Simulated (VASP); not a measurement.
## A VASP study of Tl (LDA): structure first, properties next

What structure does Tl take at this level, and what are its properties? The steps: full relaxation (LDA), second relaxation, single point with fields (LDA), band structure (LDA), density of states (LDA), core levels (LDA) and zone-centre phonons (LDA). The start is a computed cell from the Materials Project.

Method: LDA; plane waves and PAW (Tl_d), in VASP 6.6.1.

## Step 1: Starting point

Before any relaxation, the start is as follows. Symmetry: P6_3/mmc, No. 194, hexagonal system. The conventional cell has a = 3.509 Å, b = 3.509 Å, c = 11.266 Å, α = 90.00°, β = 90.00°, γ = 120.00°. Nearest to Tl lie 12 Tl at 3.47 to 3.51 Å. Tl has 12 Tl at 3.47 to 3.51 Å nearest.

## Step 2: Full relaxation (LDA)

Properties are meant for the cell that this level of theory prefers, so cell and atoms are relaxed first (ISIF = 3) until forces and stress are small; EDIFFG sets the threshold. LDA, the lowest rung, knows the local density alone.

Input file INCAR:

```
SYSTEM = Tl
PREC = Accurate
ENCUT = 400
EDIFF = 1E-06
NELM = 100
ISMEAR = -1
SIGMA = 0.05
LREAL = .FALSE.
ALGO = Normal
GGA = CA
NBANDS = 32
LORBIT = 11
LWAVE = .FALSE.
LCHARG = .FALSE.
KPAR = 2
IBRION = 2
NSW = 60
ISIF = 3
EDIFFG = -0.01
```

Input file POSCAR:

```
Tl
1.0
    3.5086375776      0.0000000000      0.0000000000
   -1.7543187888      3.0385692748      0.0000000000
    0.0000000000      0.0000000000     11.2656046300
Tl
4
Direct
    0.6666666667      0.3333333333      0.7500000000
    0.0000000000      0.0000000000      0.5000000000
    0.3333333333      0.6666666667      0.2500000000
    0.0000000000      0.0000000000      0.0000000000
```

Input file KPOINTS:

```
Automatic mesh
0
Gamma
7 7 2
0 0 0
```

The projector-augmented-wave data sets are Tl_d (LDA family, release 64).

The run is started by

```bash
mpirun -np 2 vasp_std
```

Output:

```text
[banner, memory and clock lines left out]
running    2 mpi-ranks, on    1 nodes
 distrk:  each k-point on    1 cores,    2 groups
 distr:  one band on    1 cores,    1 groups

 POSCAR found type information on POSCAR Tl
 POSCAR found :  1 types and       4 ions
 LDA part: xc-table for (Slater(with rela. corr.)+CA(PZ))
 , standard interpolation
 POSCAR, INCAR and KPOINTS ok, starting setup
 FFT: planning ... GRIDC
 FFT: planning ... GRID_SOFT
 FFT: planning ... GRID
 WAVECAR not read
 entering main loop
       N       E                     dE             d eps       ncg     rms          rms(c)
DAV:   1     0.248647432403E+03    0.24865E+03   -0.24126E+04  1040   0.123E+03
DAV:   2    -0.615381121986E+01   -0.25480E+03   -0.25060E+03  1144   0.295E+02
DAV:   3    -0.116062806175E+02   -0.54525E+01   -0.53864E+01  1184   0.378E+01
DAV:   4    -0.116434202958E+02   -0.37140E-01   -0.37136E-01  1128   0.339E+00
DAV:   5    -0.116440143128E+02   -0.59402E-03   -0.59401E-03  1200   0.418E-01    0.377E+00
DAV:   6    -0.115452328481E+02    0.98781E-01   -0.19402E-01  1088   0.271E+00    0.268E+00
DAV:   7    -0.115276756854E+02    0.17557E-01   -0.92406E-02  1064   0.182E+00    0.830E-01
DAV:   8    -0.115254736531E+02    0.22020E-02   -0.97368E-03  1080   0.620E-01    0.466E-02
DAV:   9    -0.115254801637E+02   -0.65106E-05   -0.40031E-05  1248   0.441E-02    0.161E-02
DAV:  10    -0.115254808778E+02   -0.71410E-06   -0.69004E-06  1088   0.157E-02
   1 F= -.11525481E+02 E0= -.11512686E+02  d E =-.115255E+02
 curvature:   0.00 expect dE= 0.000E+00 dE for cont linesearch  0.000E+00
 trial: gam= 0.00000 g(F)=  0.635E-47 g(S)=  0.209E+00 ort = 0.000E+00 (trialstep = 0.100E+01)
 search vector abs. value=  0.209E+00
 bond charge predicted
       N       E                     dE             d eps       ncg     rms          rms(c)
DAV:   1    -0.165664134436E+02   -0.50409E+01   -0.88682E+01  1024   0.618E+01    0.120E+01
DAV:   2    -0.121168997259E+02    0.44495E+01   -0.11574E+01  1024   0.239E+01    0.372E+00
DAV:   3    -0.116654845315E+02    0.45142E+00   -0.18820E+00  1048   0.920E+00    0.247E+00
DAV:   4    -0.116574694536E+02    0.80151E-02   -0.50929E-02  1056   0.113E+00    0.171E+00
DAV:   5    -0.116480202358E+02    0.94492E-02   -0.26303E-02  1072   0.862E-01    0.258E-01
DAV:   6    -0.116482533900E+02   -0.23315E-03   -0.12443E-03  1152   0.172E-01    0.489E-02
DAV:   7    -0.116482724371E+02   -0.19047E-04   -0.15911E-05  1104   0.267E-02    0.617E-03
DAV:   8    -0.116482732385E+02   -0.80142E-06   -0.14089E-06   672   0.799E-03
   2 F= -.11648273E+02 E0= -.11637190E+02  d E =-.122792E+00
[... from here on, the cycles between the ionic steps are left out ...]
   3 F= -.11649270E+02 E0= -.11638352E+02  d E =-.123789E+00
   4 F= -.11651503E+02 E0= -.11641710E+02  d E =-.223261E-02
   5 F= -.11657044E+02 E0= -.11649873E+02  d E =-.777419E-02
   6 F= -.11666944E+02 E0= -.11657294E+02  d E =-.176737E-01
   7 F= -.11677279E+02 E0= -.11669171E+02  d E =-.280092E-01
   8 F= -.11678413E+02 E0= -.11670221E+02  d E =-.113329E-02
   9 F= -.11679580E+02 E0= -.11671148E+02  d E =-.230038E-02
  10 F= -.11679695E+02 E0= -.11671144E+02  d E =-.241517E-02
  11 F= -.11680853E+02 E0= -.11672368E+02  d E =-.115842E-02
  12 F= -.11683450E+02 E0= -.11675178E+02  d E =-.375516E-02
  13 F= -.11684812E+02 E0= -.11676928E+02  d E =-.511729E-02
 curvature:  -0.41 expect dE=-0.112E-03 dE for cont linesearch -0.974E-04
 ZBRENT: bracketing found
 ZBRENT: interpolating
 opt :   0.9960  next Energy=   -11.684967 (dE=-0.527E-02)
 bond charge predicted
       N       E                     dE             d eps       ncg     rms          rms(c)
DAV:   1    -0.116901116614E+02   -0.52991E-02   -0.12033E-01  1072   0.230E+00    0.396E-01
DAV:   2    -0.116857287936E+02    0.43829E-02   -0.93546E-03  1056   0.644E-01    0.147E-01
DAV:   3    -0.116850176350E+02    0.71116E-03   -0.18091E-03  1080   0.287E-01    0.103E-01
DAV:   4    -0.116849426934E+02    0.74942E-04   -0.18584E-04  1080   0.899E-02    0.137E-02
DAV:   5    -0.116849380796E+02    0.46138E-05   -0.45037E-05  1048   0.440E-02    0.787E-03
DAV:   6    -0.116849380093E+02    0.70292E-07   -0.91698E-07   584   0.558E-03
  14 F= -.11684938E+02 E0= -.11676971E+02  d E =-.524348E-02
 curvature:  -0.66 expect dE=-0.167E-04 dE for cont linesearch -0.639E-05
 trial: gam=-0.04204 g(F)=  0.286E-47 g(S)=  0.255E-04 ort = 0.354E-03 (trialstep = 0.293E+00)
 search vector abs. value=  0.185E-04
 reached required accuracy - stopping structural energy minimisation
```

The job ended after 51 s (2 MPI ranks of Intel Xeon 6975P-C (Granite Rapids), shared host; peak memory 0.36 GiB; 99 s of CPU time).

Lines that name or quote the potential files are left out of all logs, and their timing lines are given in words.

From OUTCAR (step 2):

```text
ion  position               nearest neighbor table
   1  0.667  0.333  0.750-   2 3.47   4 3.47   2 3.47   4 3.47   2 3.47   4 3.47
   2  0.000  0.000  0.500-   1 3.47   3 3.47   3 3.47   1 3.47   1 3.47   3 3.47
   3  0.333  0.667  0.250-   2 3.47   4 3.47   2 3.47   4 3.47   2 3.47   4 3.47
   4  0.000  0.000  0.000-   1 3.47   3 3.47   3 3.47   1 3.47   1 3.47   3 3.47

  LATTYP: Found a hexagonal cell.
 ALAT       =     3.5086375776
 C/A-ratio  =     3.2108202631

 Subroutine GETGRP returns: Found 24 space group operations
 (whereof 12 operations were pure point group operations)

The static configuration has the point symmetry D_3d.
 The point group associated with its full space group is D_6h.

 Found     16 irreducible k-points:

   k-points           NKPTS =     16   k-points in BZ     NKDIM =     16   number of bands    NBANDS=     32

   dimension x,y,z NGX =    24 NGY =   24 NGZ =   80
   dimension x,y,z NGXF=    48 NGYF=   48 NGZF=  160

   ENCUT  =  400.0 eV  29.40 Ry    5.42 a.u.   5.72  5.72 18.37*2*pi/ulx,y,z

   NELECT =      52.0000    total number of electrons

 k-points in reciprocal lattice and weights: Automatic mesh
   0.00000000  0.00000000  0.00000000       0.010
   0.14285714 -0.00000000  0.00000000       0.061
   0.28571429  0.00000000  0.00000000       0.061
   0.42857143 -0.00000000  0.00000000       0.061
   0.14285714  0.14285714  0.00000000       0.061
   0.28571429  0.14285714  0.00000000       0.122
   0.42857143  0.14285714  0.00000000       0.061
   0.28571429  0.28571429  0.00000000       0.061
   0.00000000  0.00000000  0.50000000       0.010
[...]
0.42857143  0.14285714  0.50000000       0.061
   0.28571429  0.28571429  0.50000000       0.061

 average (electrostatic) potential at core
       1 -82.9665       2 -82.9596       3 -82.9665       4 -82.9596

 E-fermi :   6.7539

 k-point     1 :       0.0000    0.0000    0.0000
  band No.  band energies     occupation
    ...
     21      -3.6582      2.00000
     22      -1.8871      2.00000
     23      -1.8742      2.00000
     24       3.1318      2.00000
     25       4.3248      2.00000
     26      12.4339      0.00000
     27      12.5278      0.00000
     28      13.0614      0.00000
     29      13.0614      0.00000
     30      14.3312      0.00000
    ...

 k-point     2 :       0.1429   -0.0000    0.0000
  band No.  band energies     occupation
    ...
     21      -3.2920      2.00000
     22      -1.4882      2.00000
     23      -1.4797      2.00000
     24       3.2795      2.00000
     25       4.8010      2.00000
     26      10.2386      0.00000
     27      11.1881      0.00000
     28      11.2678      0.00000
     29      11.8611      0.00000
     30      13.1822      0.00000
    ...

 k-point     3 :       0.2857    0.0000    0.0000
  band No.  band energies     occupation
    ...
     21      -2.1818      2.00000
     22      -0.3759      2.00000
     23      -0.3632      2.00000
     24       3.4999      2.00000
     25       6.0119      2.00000
     26       6.8734      0.16772
     27       7.9588      0.00000
     28       8.1146      0.00000
     29      10.3368      0.00000
     30      11.3747      0.00000
    ...

  Total        0.0286191      0.0286191      0.0217677      0.0000000      0.0000000      0.0000000
  in kB        0.4154151      0.4154151      0.3159651      0.0000000      0.0000000      0.0000000
  external PRESSURE =       0.3822651 kB  Pullay stress =       0.0000000 kB

  energy-cutoff  :      400.00
  volume of cell :      110.38
      direct lattice vectors                 reciprocal lattice vectors
     3.588981774 -0.000000000  0.000000000     0.278630560  0.160867429 -0.000000000
    -1.794490887  3.108149390  0.000000000     0.000000000  0.321734857 -0.000000000
     0.000000000  0.000000000  9.894896851    -0.000000000 -0.000000000  0.101062195

 POSITION                                       TOTAL-FORCE (eV/Angst)
 -----------------------------------------------------------------------------------
      1.79449      1.03605      7.42117         0.000000     -0.000000     -0.000000
      0.00000      0.00000      4.94745        -0.000000     -0.000000     -0.000000
     -0.00000      2.07210      2.47372        -0.000000      0.000000      0.000000
      0.00000     -0.00000      0.00000        -0.000000      0.000000     -0.000000
 -----------------------------------------------------------------------------------
    total drift:                               -0.000000      0.000000     -0.000000

  FREE ENERGIE OF THE ION-ELECTRON SYSTEM (eV)
  ---------------------------------------------------
  free  energy   TOTEN  =       -11.6849380093 eV

  energy  without entropy=      -11.6690030543  energy(sigma->0) =      -11.67697053

 reached required accuracy - stopping structural energy minimisation

 total charge
# of ion       s       p       d       tot
------------------------------------------
    1        1.177   0.428   9.634  11.240
    2        1.176   0.428   9.634  11.239
    3        1.177   0.428   9.634  11.240
    4        1.176   0.428   9.634  11.239
--------------------------------------------------
tot          4.706   1.713  38.538  44.957

[... 3 further parts left out ...]
```

CONTCAR:

```
Tl
   1.00000000000000
     3.5889817744730190   -0.0000000000000000    0.0000000000000000
    -1.7944908872365100    3.1081493903342250    0.0000000000000000
     0.0000000000000000    0.0000000000000000    9.8948968510122217
  Tl
     4
Direct
     0.6666666667000030    0.3333333332999970    0.7500000000000000
     0.0000000000000000    0.0000000000000000    0.5000000000000000
     0.3333333332999970    0.6666666667000030    0.2500000000000000
     0.0000000000000000    0.0000000000000000    0.0000000000000000
```

The k-mesh is coarse for a metal. After so large a change of volume the plane waves of the start cell no longer fit, so the final stress carries a basis-set error. The run keeps the 24 symmetry operations of its start, so it cannot find a distortion of lower symmetry.

The steps of the relaxation:

| step | energy less that of the first step (eV) | largest force (eV/Å) | pressure (GPa) | volume (Å³) |
| --- | --- | --- | --- | --- |
| 1 | 0.0000 | 0.0000 | -3.20 | 120.11 |
| 2 | -0.1228 | 0.0000 | -0.31 | 109.99 |
| 3 | -0.1238 | 0.0000 | 0.03 | 109.16 |
| 4 | -0.1260 | 0.0000 | 0.01 | 109.14 |
| 5 | -0.1316 | 0.0000 | 0.09 | 109.06 |
| 6 | -0.1415 | 0.0000 | 0.28 | 108.82 |
| 7 | -0.1518 | 0.0000 | 1.03 | 108.00 |
| 8 | -0.1529 | 0.0000 | 0.94 | 108.19 |
| 9 | -0.1541 | 0.0000 | 0.81 | 108.56 |
| 10 | -0.1542 | 0.0000 | 0.75 | 108.72 |
| 11 | -0.1554 | 0.0000 | 0.66 | 108.91 |
| 12 | -0.1580 | 0.0000 | 0.37 | 109.50 |
| 13 | -0.1593 | 0.0000 | -0.11 | 110.68 |
| 14 | -0.1595 | 0.0000 | 0.04 | 110.38 |

| cell as run | before | after | change |
| --- | --- | --- | --- |
| a (Å) | 3.509 | 3.589 | +2.3 % |
| b (Å) | 3.509 | 3.589 | +2.3 % |
| c (Å) | 11.266 | 9.895 | -12.2 % |
| volume (Å³/atom) | 30.03 | 27.59 | -8.1 % |

Final coordinates:

```cif
data_structure
_symmetry_space_group_name_H-M 'P 1'
_symmetry_Int_Tables_number 1
_cell_length_a 3.5890
_cell_length_b 3.5890
_cell_length_c 9.8949
_cell_angle_alpha 90.000
_cell_angle_beta 90.000
_cell_angle_gamma 120.000
_cell_volume 110.38
loop_
_atom_site_label
_atom_site_type_symbol
_atom_site_fract_x
_atom_site_fract_y
_atom_site_fract_z
_atom_site_occupancy
Tl1 Tl 0.66667 0.33333 0.75000 1
Tl2 Tl 0.00000 0.00000 0.50000 1
Tl3 Tl 0.33333 0.66667 0.25000 1
Tl4 Tl 0.00000 0.00000 0.00000 1
```

This step gave:

* electrons: 52
* bands: 32
* irreducible k-points: 16
* symmetry operations: 24
* free energy (TOTEN): -11.68 eV
* energy at zero smearing: -11.68 eV
* Fermi energy: 6.754 eV
* pressure: 0.03823 GPa
* metallic: yes
* SCF cycles over all ionic steps: 95

It ends with forces that vanish by symmetry and a pressure of 0.04 GPa.

[end of part 1 of 4]

[Lines on the potential files, build, host, timing and source positions are cut from VASP's logs without a mark.]

[Logs are printed without paths, hosts, clocks, repeated set-up lines and the standing remarks that a program may print on its own settings, such as how far it seeks lower states.]

[Hosts, paths, dates, database ids (printed as entryN), source tags and the programs' standing remarks are cut or masked in the printed files.]

[A measured line is paired with the nearest computed mode of its activity, which favours agreement.]

[In band tables of VASP the shares of atoms and orbitals are scaled to a sum of 1 inside the atoms' spheres.]
